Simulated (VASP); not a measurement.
# LuAs (Fm-3m) in VASP: further runs, part 2 of 2

VASP 6.6.1. The steps go on from the part before.

### Step 4. Relaxation of cell and atoms, PBEsol, target pressure 10 GPa, at which the enthalpy is minimised

The input, INCAR:

```
PREC     = Accurate       # precision mode
ENCUT    = 600            # plane-wave cutoff, eV
EDIFF    = 1E-7           # SCF threshold, eV
ISMEAR   = 1              # smearing method
SIGMA    = 0.1            # smearing width, eV
LREAL    = F              # projectors in reciprocal space
LASPH    = T              # aspherical terms in the spheres
NELM     = 120            # most SCF steps
ALGO     = Normal         # electronic algorithm
ISIF     = 3              # what is computed and relaxed
LWAVE    = F              # write WAVECAR
LCHARG   = F              # write CHGCAR
GGA      = PS             # functional
IBRION   = 2              # ionic algorithm
NSW      = 80             # ionic steps
EDIFFG   = -0.05          # ionic threshold
PSTRESS  = 100.0        
GGA_COMPAT= F            
NELMIN   = 4
```

The input, KPOINTS:

```
Automatic mesh
0
Gamma
  8 8 8
```

The input, POSCAR:

```
LuAs
1.0
    0.0000000000      2.8381907450      2.8381907450
    2.8381907450      0.0000000000      2.8381907450
    2.8381907450      2.8381907450      0.0000000000
Lu As
1 1
Direct
    0.5000000000      0.5000000000      0.5000000000
    0.0000000000      0.0000000000      0.0000000000
```

Potentials or basis: VASP PAW PBE potentials, release 64 (Lu, As).

Run with:

```bash
cat potpaw_PBE.64/Lu/POTCAR potpaw_PBE.64/As/POTCAR > POTCAR
mpirun -np 1 vasp_std > vasp.out
```

OUTCAR:

```text
PREC = Accurate
   ENCUT = 600
   EDIFF = 1E-7
   ISMEAR = 1
   LREAL = F
   LASPH = T
   NELM = 120
   ISIF = 3
   GGA = PS
   IBRION = 2
   NSW = 80
   EDIFFG = -0.05
   PSTRESS = 100.0
   NELMIN = 4

 ion  position               nearest neighbor table
   1  0.500  0.500  0.500-   2 2.84   2 2.84   2 2.84   2 2.84   2 2.84   2 2.84
   2  0.000  0.000  0.000-   1 2.84   1 2.84   1 2.84   1 2.84   1 2.84   1 2.84

  LATTYP: Found a face centered cubic cell.
 ALAT       =     5.6763814900

  Lattice vectors:

 A1 = (   0.0000000000,   2.8381907450,   2.8381907450)
 A2 = (   2.8381907450,   0.0000000000,   2.8381907450)
 A3 = (   2.8381907450,   2.8381907450,   0.0000000000)
[... 186 lines left out ...]
  external PRESSURE =    -123.9269367 kB  Pullay stress =     100.0000000 kB
[... 63 lines left out ...]
--------------------------------------- Ionic step        3  -------------------------------------------

 number of electron      29.9999998 magnetization

 Free energy of the ion-electron system (eV)
  ---------------------------------------------------
  ext. energy  EPLUGINS =         0.00000000
  ---------------------------------------------------
  free energy    TOTEN  =       -12.87029756 eV

  energy without entropy =      -12.86990341  energy(sigma->0) =      -12.87016618

 E-fermi :   4.3231     XC(G=0): -11.5260

 val. band max:        4.1815031945   @ k =   0.1250   0.0000   0.0000
 cond. band min:       4.3362558856   @ k =   0.1250   0.1250   0.0000
 fundamental gap:      0.1547526910
 Fermi energy:         4.3230515251

 k-point     1 :       0.0000    0.0000    0.0000
  band No.  band energies     occupation
      1     -51.3034      2.00000
      2     -21.9670      2.00000
      3     -21.9670      2.00000
      4     -21.9670      2.00000
      5      -7.7818      2.00000
      6      -0.2022      2.00000
[... 505 lines left out ...]
      6      -0.4793      2.00000
[... 11 lines left out ...]
     18       9.2518      0.00000
     19      10.7239      0.00000

 [... further k-points ...]
[... 5 lines left out ...]
  --------------------------------------------------------------------------------------
  -------------------------------------------------------------------------------------
  Total        2.4472518      2.4472518      2.4472518      0.0000000      0.0000000     -0.0000000
  in kB       96.9529904     96.9529904     96.9529904      0.0000000      0.0000000     -0.0000000
  external PRESSURE =      -3.0470096 kB  Pullay stress =     100.0000000 kB
[... 21 lines left out ...]
  energy  without entropy=      -12.8699034113  energy(sigma->0) =      -12.87016618

  enthalpy is  TOTEN    =       -10.3461342347 eV   P V=        2.5241633270

 reached required accuracy - stopping structural energy minimisation
```

OSZICAR:

```text
N       E                     dE             d eps       ncg     rms          rms(c)
DAV:   1     0.144172176242E+03    0.14417E+03   -0.13977E+04  1334   0.547E+03
DAV:   2     0.130424223255E+01   -0.14287E+03   -0.13716E+03  1127   0.489E+02
DAV:   3    -0.128074896661E+02   -0.14112E+02   -0.13932E+02  1675   0.100E+02
[... 45 lines left out ...]
DAV:  11    -0.128702964862E+02    0.45141E-05   -0.17741E-04  1230   0.124E-01    0.127E-02
DAV:  12    -0.128702977876E+02   -0.13015E-05   -0.12568E-05  1836   0.464E-02    0.348E-03
DAV:  13    -0.128702980516E+02   -0.26399E-06   -0.62609E-07  1506   0.863E-03    0.572E-03
DAV:  14    -0.128702975642E+02    0.48744E-06   -0.33186E-07  1218   0.673E-03    0.235E-04
DAV:  15    -0.128702975616E+02    0.25375E-08   -0.16797E-08   701   0.135E-03
   3 F= -.10346134E+02 E0= -.10346003E+02  d E =-.229014E+00
```

Wall time 68 s (1 thread of Intel Xeon 6975P-C (Granite Rapids), shared host); peak memory 0.22 GiB.

What came out:

| Quantity | Value |
| --- | --- |
| Free energy | -12.8703 eV |
| Relaxed volume | 20.22 Å³/atom |
| Relaxed cell | a = 3.853 Å, b = 3.853 Å, c = 3.853 Å, α = 60.00°, β = 60.00°, γ = 60.00° |
| Space group after relaxing (to 0.1 Å) | Fm-3m (No. 225) |
| Energy change on relaxing (the run minimises the enthalpy) | +50.4 meV/atom |
| Ionic steps | 3 |
| Pressure after relaxing | 9.7 GPa |
| Band gap on the k mesh | zero (bands 15 and 16 overlap by 1.64 eV) |

Step by step:
| step | energy change (eV) | largest force (eV/Å) | pressure (GPa) | volume (Å³) |
| --- | --- | --- | --- | --- |
| 1 | 0.0000 | 0.0000 | -2.39 | 45.73 |
| 2 | 0.7723 | 0.0000 | 32.58 | 34.99 |
| 3 | 0.1008 | 0.0000 | 9.70 | 40.44 |

Final structure:
```cif
data_structure
_symmetry_space_group_name_H-M 'P 1'
_symmetry_Int_Tables_number 1
_cell_length_a 3.8528
_cell_length_b 3.8528
_cell_length_c 3.8528
_cell_angle_alpha 60.000
_cell_angle_beta 60.000
_cell_angle_gamma 60.000
_cell_volume 40.44
loop_
_atom_site_label
_atom_site_type_symbol
_atom_site_fract_x
_atom_site_fract_y
_atom_site_fract_z
_atom_site_occupancy
Lu1 Lu 0.50000 0.50000 0.50000 1
As1 As 0.00000 0.00000 0.00000 1
```

Levels at points of the mesh, in eV from the Fermi level:
| k point | band 12 | band 13 | band 14 | band 15 | band 16 | band 17 | band 18 | band 19 |
| --- | --- | --- | --- | --- | --- | --- | --- | --- |
| (0.00, 0.00, 0.00) | -4.40 | 0.96 | 0.96 | 0.96 | 1.45 | 1.45 | 1.45 | 2.55 |
| (0.50, 0.00, 0.00) | -4.39 | -4.38 | -2.34 | -2.34 | 4.10 | 4.59 | 4.59 | 4.72 |
| (0.50, 0.50, 0.00) | -4.41 | -3.40 | -0.89 | -0.68 | -0.68 | 3.59 | 3.94 | 5.66 |

Caveat: the cell is relaxed towards a set pressure, so the run minimises the enthalpy, not the energy; the PAW data sets were made with another functional, which shifts forces and pressure a little; spin-orbit coupling is left out, which moves the levels of the heavy elements.

### Step 5. The runs side by side

```tsv
cell	gap on the mesh (eV)	pressure (GPa)
relaxed to 2 GPa	none	2.0
relaxed to 5 GPa	none	4.8
relaxed to 10 GPa	none	9.7
```

Alike in all rows: task relaxation of cell and atoms; level PBEsol; potentials or basis VASP PAW PBE potentials, release 64 (Lu, As); no spin polarisation; k mesh 8 × 8 × 8; cutoff (eV) 600; smearing methfessel-paxton 0.1 eV.

Caveats: the cell is relaxed towards a set pressure, so the run minimises the enthalpy, not the energy; the PAW data sets were made with another functional, which shifts forces and pressure a little; spin-orbit coupling is left out, which moves the levels of the heavy elements.

Absolute energies hang on the potentials; compare differences alone.

The gap in the log of VASP goes by the Fermi energy; the results here count the filled bands.